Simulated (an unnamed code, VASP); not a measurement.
# Cross-check of ZnI2O6 between VASP and the unnamed code, part 2 of 3

Wanted: the spread between two codes on one cell, functional and k mesh. The cell is taken from a series of runs on this material, whose earlier steps may have relaxed, scaled, displaced or heated it; both programs get it as it stands.

VASP 6.6.1 and the unnamed code.

So far: Set-up; VASP: zone-centre phonons, PBEsol with D3(BJ).

**2. VASP: zone-centre phonons, PBEsol with D3(BJ) (continued)**

Level of this step: PBEsol with D3(BJ); plane waves and PAW (Zn, I, O) (VASP).

Parts of OUTCAR (step 2):

```text
ion  position               nearest neighbor table
   1  0.767  0.074  0.255-  10 2.03  15 2.05  14 2.05  17 2.09  11 2.09   7 2.14   4 3.22   5 3.23
                             4 3.25
   2  0.233  0.574  0.745-   9 2.03  16 2.05  13 2.05  18 2.09  12 2.09   8 2.14   3 3.22   6 3.23
                             3 3.25
   3  0.738  0.525  0.930-  14 1.85  18 1.85  16 1.85  12 2.48  13 2.49  17 2.65   2 3.22   2 3.25

  LATTYP: Found a simple monoclinic cell.
 ALAT       =     5.4461542283
 B/A-ratio  =     0.8833904997
 C/A-ratio  =     1.7183955704
 COS(beta)  =    -0.0090827710

 Subroutine GETGRP returns: Found  2 space group operations
 (whereof  1 operations were pure point group operations)

The static configuration has the point symmetry C_1 .
 The point group associated with its full space group is C_2 .

 Found     30 irreducible k-points:

   k-points           NKPTS =     30   k-points in BZ     NKDIM =     30   number of bands    NBANDS=     80

   dimension x,y,z NGX =    48 NGY =   40 NGZ =   80
   dimension x,y,z NGXF=    96 NGYF=   80 NGZF=  160

   ENCUT  =  600.0 eV  44.10 Ry    6.64 a.u.  10.88  9.61 18.69*2*pi/ulx,y,z

   NELECT =     124.0000    total number of electrons

 k-points in reciprocal lattice and weights: Automatic mesh
   0.00000000  0.00000000  0.00000000       0.016
   0.25000000  0.00000000  0.00000000       0.031
   0.50000000  0.00000000  0.00000000       0.016
   0.00000000  0.25000000  0.00000000       0.031
   0.25000000  0.25000000  0.00000000       0.062
   0.50000000  0.25000000  0.00000000       0.031
   0.00000000  0.50000000  0.00000000       0.016
   0.25000000  0.50000000  0.00000000       0.031
   0.50000000  0.50000000  0.00000000       0.016
[...]
0.25000000  0.50000000  0.50000000       0.031
   0.50000000  0.50000000  0.50000000       0.016

 Edisp (eV)   -2.81337

 average (electrostatic) potential at core
       1 -32.7838       2 -32.7698       3 -94.2968       4 -94.2993       5 -94.4556
       6 -94.4592       7 -70.6681       8 -70.6661       9 -70.6386      10 -70.6406
      11 -70.7113      12 -70.7033      13 -70.5970      14 -70.6051      15 -70.5136
      16 -70.5044      17 -70.5213      18 -70.5041

 E-fermi :   4.9900

 k-point     1 :       0.0000    0.0000    0.0000
  band No.  band energies     occupation
    ...
     58       2.7645      2.00000
     59       2.8887      2.00000
     60       3.2108      2.00000
     61       3.2685      2.00000
     62       3.3884      2.00000
     63       6.8665      0.00000
     64       6.9890      0.00000
     65       7.7364      0.00000
     66       7.8029      0.00000
     67       7.8394      0.00000
    ...

 k-point     2 :       0.2500    0.0000    0.0000
  band No.  band energies     occupation
    ...
     58       2.7923      2.00000
     59       3.0464      2.00000
     60       3.1745      2.00000
     61       3.4124      2.00000
     62       3.4347      2.00000
     63       6.4328      0.00000
     64       7.2675      0.00000
     65       7.3496      0.00000
     66       7.4702      0.00000
     67       7.7259      0.00000
    ...

 k-point     3 :       0.5000    0.0000    0.0000
  band No.  band energies     occupation
    ...
     58       2.7220      2.00000
     59       3.0828      2.00000
     60       3.1728      2.00000
     61       3.3003      2.00000
     62       3.5473      2.00000
     63       6.5041      0.00000
     64       6.6376      0.00000
     65       7.1648      0.00000
     66       7.4705      0.00000
     67       7.6657      0.00000
    ...

[...]
X         Y         Z           dx          dy          dz
      4.157999  0.356387  2.382066    -0.002256    0.008158   -0.010374
      1.207433  2.761928  6.973742    -0.002256   -0.008158   -0.010374
      3.945289  2.523770  8.701439    -0.000818    0.128830   -0.117370
      1.420143  0.118230  0.654369    -0.000818   -0.128830   -0.117370
      3.951426  0.077954  5.591303    -0.000028   -0.037724    0.117750
      1.414006  2.483495  3.764505    -0.000028    0.037724    0.117750
      2.996970  1.533317  3.740086     0.072153   -0.040317   -0.041173
      2.368461  3.938857  5.615722     0.072153    0.040317   -0.041173
      0.726981  1.722638  5.296403     0.050831    0.049053   -0.162452
      4.638450  4.128179  4.059405     0.050831   -0.049053   -0.162452
      0.498064  1.433106  2.550439    -0.138234   -0.160890   -0.172002
      4.867368  3.838647  6.805369    -0.138234    0.160890   -0.172002
      1.831870  3.837542  8.606243    -0.107111    0.322503    0.426789
      3.533562  1.432002  0.749565    -0.107111   -0.322503    0.426789
      2.502761  4.062187  1.881677    -0.012195    0.046330   -0.041420
      2.862671  1.656647  7.474131    -0.012195   -0.046330   -0.041420
      5.337409  4.000520  1.117325     0.141533    0.133760    0.010453
      0.028022  1.594979  8.238483     0.141533   -0.133760    0.010453

   2 f  =   22.562063 THz   141.761625 2PiTHz  752.589423 cm-1    93.309154 meV
             X         Y         Z           dx          dy          dz
      4.157999  0.356387  2.382066     0.001953    0.007771   -0.003560
      1.207433  2.761928  6.973742     0.001953   -0.007771   -0.003560
      3.945289  2.523770  8.701439    -0.002530    0.071958    0.099043
      1.420143  0.118230  0.654369    -0.002530   -0.071958    0.099043
      3.951426  0.077954  5.591303     0.008955   -0.125753   -0.118303
      1.414006  2.483495  3.764505     0.008955    0.125753   -0.118303
      2.996970  1.533317  3.740086     0.205585   -0.140120    0.029580
      2.368461  3.938857  5.615722     0.205585    0.140120    0.029580
      0.726981  1.722638  5.296403    -0.171743   -0.186174    0.422553
      4.638450  4.128179  4.059405    -0.171743    0.186174    0.422553
      0.498064  1.433106  2.550439    -0.057244   -0.079129   -0.089907
      4.867368  3.838647  6.805369    -0.057244    0.079129   -0.089907
      1.831870  3.837542  8.606243    -0.009645   -0.001427   -0.025738
      3.533562  1.432002  0.749565    -0.009645    0.001427   -0.025738
      2.502761  4.062187  1.881677    -0.168095    0.131673   -0.199056
      2.862671  1.656647  7.474131    -0.168095   -0.131673   -0.199056
      5.337409  4.000520  1.117325     0.178995    0.090130   -0.076156
      0.028022  1.594979  8.238483     0.178995   -0.090130   -0.076156

   3 f  =   22.140967 THz   139.115799 2PiTHz  738.543163 cm-1    91.567641 meV
             X         Y         Z           dx          dy          dz
      4.157999  0.356387  2.382066     0.006450    0.003471    0.049499
      1.207433  2.761928  6.973742    -0.006450    0.003471   -0.049499
      3.945289  2.523770  8.701439    -0.064968   -0.098753   -0.049962
      1.420143  0.118230  0.654369     0.064968   -0.098753    0.049962
      3.951426  0.077954  5.591303    -0.096656    0.104265   -0.061904
      1.414006  2.483495  3.764505     0.096656    0.104265    0.061904
      2.996970  1.533317  3.740086     0.013014   -0.002694   -0.016969
      2.368461  3.938857  5.615722    -0.013014   -0.002694    0.016969
      0.726981  1.722638  5.296403    -0.064581   -0.047686    0.153770
      4.638450  4.128179  4.059405     0.064581   -0.047686   -0.153770
      0.498064  1.433106  2.550439    -0.238815   -0.276646   -0.310051
      4.867368  3.838647  6.805369     0.238815   -0.276646    0.310051
      1.831870  3.837542  8.606243    -0.031331    0.112837    0.162174
      3.533562  1.432002  0.749565     0.031331    0.112837   -0.162174
      2.502761  4.062187  1.881677    -0.225426    0.146816   -0.270445
      2.862671  1.656647  7.474131     0.225426    0.146816    0.270445
      5.337409  4.000520  1.117325     0.089457    0.044805   -0.034543
      0.028022  1.594979  8.238483    -0.089457    0.044805    0.034543

   4 f  =   21.707393 THz   136.391572 2PiTHz  724.080686 cm-1    89.774523 meV
             X         Y         Z           dx          dy          dz
      4.157999  0.356387  2.382066     0.002831    0.001226   -0.001585
      1.207433  2.761928  6.973742     0.002831   -0.001226   -0.001585
      3.945289  2.523770  8.701439     0.034254   -0.105026   -0.077191
      1.420143  0.118230  0.654369     0.034254    0.105026   -0.077191
      3.951426  0.077954  5.591303    -0.053030   -0.118800    0.054181
      1.414006  2.483495  3.764505    -0.053030    0.118800    0.054181
      2.996970  1.533317  3.740086     0.337951   -0.209674   -0.022190
      2.368461  3.938857  5.615722     0.337951    0.209674   -0.022190
      0.726981  1.722638  5.296403    -0.054626   -0.051586    0.019007
      4.638450  4.128179  4.059405    -0.054626    0.051586    0.019007
      0.498064  1.433106  2.550439    -0.178784   -0.167618   -0.164998
      4.867368  3.838647  6.805369    -0.178784    0.167618   -0.164998
      1.831870  3.837542  8.606243     0.047832   -0.046024   -0.035157
      3.533562  1.432002  0.749565     0.047832    0.046024   -0.035157
      2.502761  4.062187  1.881677     0.197238   -0.098488    0.179601
      2.862671  1.656647  7.474131     0.197238    0.098488    0.179601
      5.337409  4.000520  1.117325    -0.302305   -0.153986    0.091689
      0.028022  1.594979  8.238483    -0.302305    0.153986    0.091689

   5 f  =   21.135433 THz   132.797839 2PiTHz  705.002144 cm-1    87.409086 meV
             X         Y         Z           dx          dy          dz
      4.157999  0.356387  2.382066     0.006482   -0.003258    0.010811
      1.207433  2.761928  6.973742    -0.006482   -0.003258   -0.010811
      3.945289  2.523770  8.701439     0.030354   -0.110530   -0.011694
      1.420143  0.118230  0.654369    -0.030354   -0.110530    0.011694
      3.951426  0.077954  5.591303     0.047840   -0.101400   -0.074233
      1.414006  2.483495  3.764505    -0.047840   -0.101400    0.074233
      2.996970  1.533317  3.740086    -0.122755    0.064985    0.033340
      2.368461  3.938857  5.615722     0.122755    0.064985   -0.033340
      0.726981  1.722638  5.296403     0.136437    0.132999   -0.370620
      4.638450  4.128179  4.059405    -0.136437    0.132999    0.370620
      0.498064  1.433106  2.550439     0.135974    0.111706    0.102147
      4.867368  3.838647  6.805369    -0.135974    0.111706   -0.102147
      1.831870  3.837542  8.606243    -0.013601    0.144500    0.224995
      3.533562  1.432002  0.749565     0.013601    0.144500   -0.224995
      2.502761  4.062187  1.881677    -0.178090    0.034897   -0.135157
      2.862671  1.656647  7.474131     0.178090    0.034897    0.135157
      5.337409  4.000520  1.117325     0.289557    0.114358   -0.114878
      0.028022  1.594979  8.238483    -0.289557    0.114358    0.114878

   6 f  =   20.588520 THz   129.361486 2PiTHz  686.759105 cm-1    85.147239 meV
             X         Y         Z           dx          dy          dz
      4.157999  0.356387  2.382066     0.004851   -0.004598    0.006402
      1.207433  2.761928  6.973742    -0.004851   -0.004598   -0.006402
      3.945289  2.523770  8.701439     0.134600    0.016318   -0.147385
      1.420143  0.118230  0.654369    -0.134600    0.016318    0.147385
      3.951426  0.077954  5.591303     0.075670    0.035410   -0.077429
      1.414006  2.483495  3.764505    -0.075670    0.035410    0.077429
      2.996970  1.533317  3.740086     0.197864   -0.118544   -0.053091
      2.368461  3.938857  5.615722    -0.197864   -0.118544    0.053091
      0.726981  1.722638  5.296403     0.074582    0.084229   -0.132118
    [... 1014 further lines ...]
      2.862671  1.656647  7.474131    -0.000054   -0.138779    0.000184
      5.337409  4.000520  1.117325     0.000141   -0.138717   -0.000022
      0.028022  1.594979  8.238483    -0.000141   -0.138717    0.000022

 ELASTIC MODULI CONTR FROM IONIC RELAXATION (kBar)
 Direction    XX          YY          ZZ          XY          YZ          ZX
 --------------------------------------------------------------------------------
 XX       -1483.7125   -740.8762   -547.4784     -0.0000      0.0000    -10.6082
 YY        -740.8762  -1180.6845   -677.5538     -0.0000      0.0000    -23.3777
 ZZ        -547.4784   -677.5538  -1509.1241     -0.0000      0.0000     19.3927
 XY          -0.0000     -0.0000     -0.0000   -830.2201     -7.5076     -0.0000
 YZ           0.0000      0.0000      0.0000     -7.5076   -745.1674      0.0000
 ZX         -10.6082    -23.3777     19.3927     -0.0000      0.0000   -551.5815
 --------------------------------------------------------------------------------

 total charge
# of ion       s       p       d       tot
------------------------------------------
    1        0.388   0.416   9.916  10.720
    2        0.388   0.416   9.916  10.720
    3        1.582   2.137   0.427   4.146
    4        1.582   2.137   0.427   4.146
    5        1.574   2.141   0.416   4.132
    6        1.574   2.141   0.416   4.132
    7        1.579   3.418   0.000   4.997
    8        1.579   3.418   0.000   4.997
    9        1.580   3.416   0.000   4.996
   10        1.580   3.416   0.000   4.996
   11        1.578   3.430   0.000   5.009
   12        1.578   3.430   0.000   5.009
   13        1.578   3.443   0.000   5.020
   14        1.578   3.443   0.000   5.020
   15        1.580   3.420   0.000   5.000
   16        1.580   3.420   0.000   5.000
   17        1.583   3.416   0.000   4.999
   18        1.583   3.416   0.000   4.999
--------------------------------------------------
tot         26.047  50.473  21.519  98.040

[... 1 further part left out ...]
```

CONTCAR:

```
ZnI2O6
   1.00000000000000
     5.4461536586000001    0.0000000000000000   -0.0024910691000000
     0.0000000000000000    4.8110809052999999    0.0000000000000000
    -0.0807219756000000    0.0000000000000000    9.3582991659000001
  Zn              I               O
     2     4    12
Direct
     0.7672501843000035    0.0740763486999967    0.2547447294000023
     0.2327498156999965    0.5740763486999967    0.7452552705999977
     0.7382018688999992    0.5245744289000029    0.9300064206000016
     0.2617981311000008    0.0245744289000029    0.0699935793999984
     0.7344027911000026    0.0162030329000018    0.5976654660000023
     0.2655972088999974    0.5162030329000018    0.4023345339999977
     0.5562169616000006    0.3187052676999969    0.3998025081000023
     0.4437830383999994    0.8187052676999969    0.6001974918999977
     0.1418743698000000    0.3580564275999976    0.5659956687999994
     0.8581256302000000    0.8580564275999976    0.4340043312000006
     0.0954922450999973    0.2978761485000021    0.2725577235000003
     0.9045077549000027    0.7978761485000021    0.7274422764999997
     0.3499924445999980    0.7976465747999981    0.9197307203000022
     0.6500075554000020    0.2976465747999981    0.0802692796999978
     0.4625285620000028    0.8443397748999999    0.2011935016000024
     0.5374714379999972    0.3443397748999999    0.7988064983999976
     0.9817825718530635    0.8315220058999983    0.1180525381137841
     0.0181936708000023    0.3315220058999984    0.8803446001999973
```

Levels, forces or a CONTCAR printed for this step are those of its last displaced cell, not of the structure at rest.

[end of part 2 of 3]

[Lines on the potential files, build, host, timing and source positions are cut from VASP's logs without a mark.]

[Logs are printed without paths, hosts, clocks, repeated set-up lines and the standing remarks that a program may print on its own settings, such as how far it seeks lower states.]

[Hosts, paths, dates, database ids (printed as entryN), source tags and the programs' standing remarks are cut or masked in the printed files.]

[VASP runs that did not converge can be left out without a line of their own.]
